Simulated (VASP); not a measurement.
Ce3Mg under changes of volume

One of the cells (27.104 Å³/atom); the others are scaled copies at fixed shape and fractional positions:

```
Ce Mg
1.0
     0.00000    3.78461    3.78461
     3.78461    0.00000    3.78461
     3.78461    3.78461    0.00000
Ce Mg
3 1
Direct
  0.75000 0.75000 0.75000
  0.25000 0.25000 0.25000
  0.00000 0.00000 0.00000
  0.50000 0.50000 0.50000
```

The cell comes from a database or a generator and needn't be the stable form of this composition.

- Program: VASP 6.6.1
- Functional: PBE
- Potentials or basis: VASP PAW PBE potentials, release 64 (Ce, Mg)
- Cutoff: 520 eV
- k mesh: 6 × 6 × 6
- Occupations: fermi-dirac, width 0.05 eV
- Spin: collinear spin, ferromagnetic start
- Starting moments: [1.0, 1.0, 1.0, 0.0] μB

```tsv
volume (Å³/atom)	energy over the lowest point (meV/atom)	pressure (GPa)	moment (μB per cell)
24.978	41.90	4.1	3.46
25.510	29.56	3.3	3.74
26.041	19.53	2.6	4.07
27.104	?	?	?
27.636	1.73	0.7	4.74
28.167	0.00	0.1	4.87
```

Q: What does the run at 27.104 Å³/atom give?

A: Energy over the lowest point 5.48 meV/atom; pressure 1.3 GPa; moment 4.58 μB per cell.

Worked out: A Birch-Murnaghan fit of order 3 (a polynomial in V^(-2/3)) to the other rows has its minimum at 28.37 Å³/atom, just outside them, with B0 = V·E''(V) = 32 GPa (rough, since the energies scatter). It gives 5.57 meV/atom at 27.104 Å³/atom, against the run's 5.48, and -dE/dV = 1.5 GPa, against 1.3. A parabola through the other rows of the moment, of slope 0.386 μB per Å³/atom there, gives 4.54 μB, against the run's 4.58.

Energies are extrapolated to zero smearing.

Caveats: the magnetic or orbital state may not be the lowest; without U or exact exchange the f levels are misplaced, which can shift volumes.

Time and hardware: 6 timed runs behind this (PBE equation of state; inputs of 4 atoms) took 3.7 to 5.6 min of wall time each (median 4.4 min), on one MPI rank of Intel Xeon Platinum 8488C (Sapphire Rapids). Launch command: `mpirun -np 1 vasp_std > vasp.out`. The hosts were shared, so the times are rough.
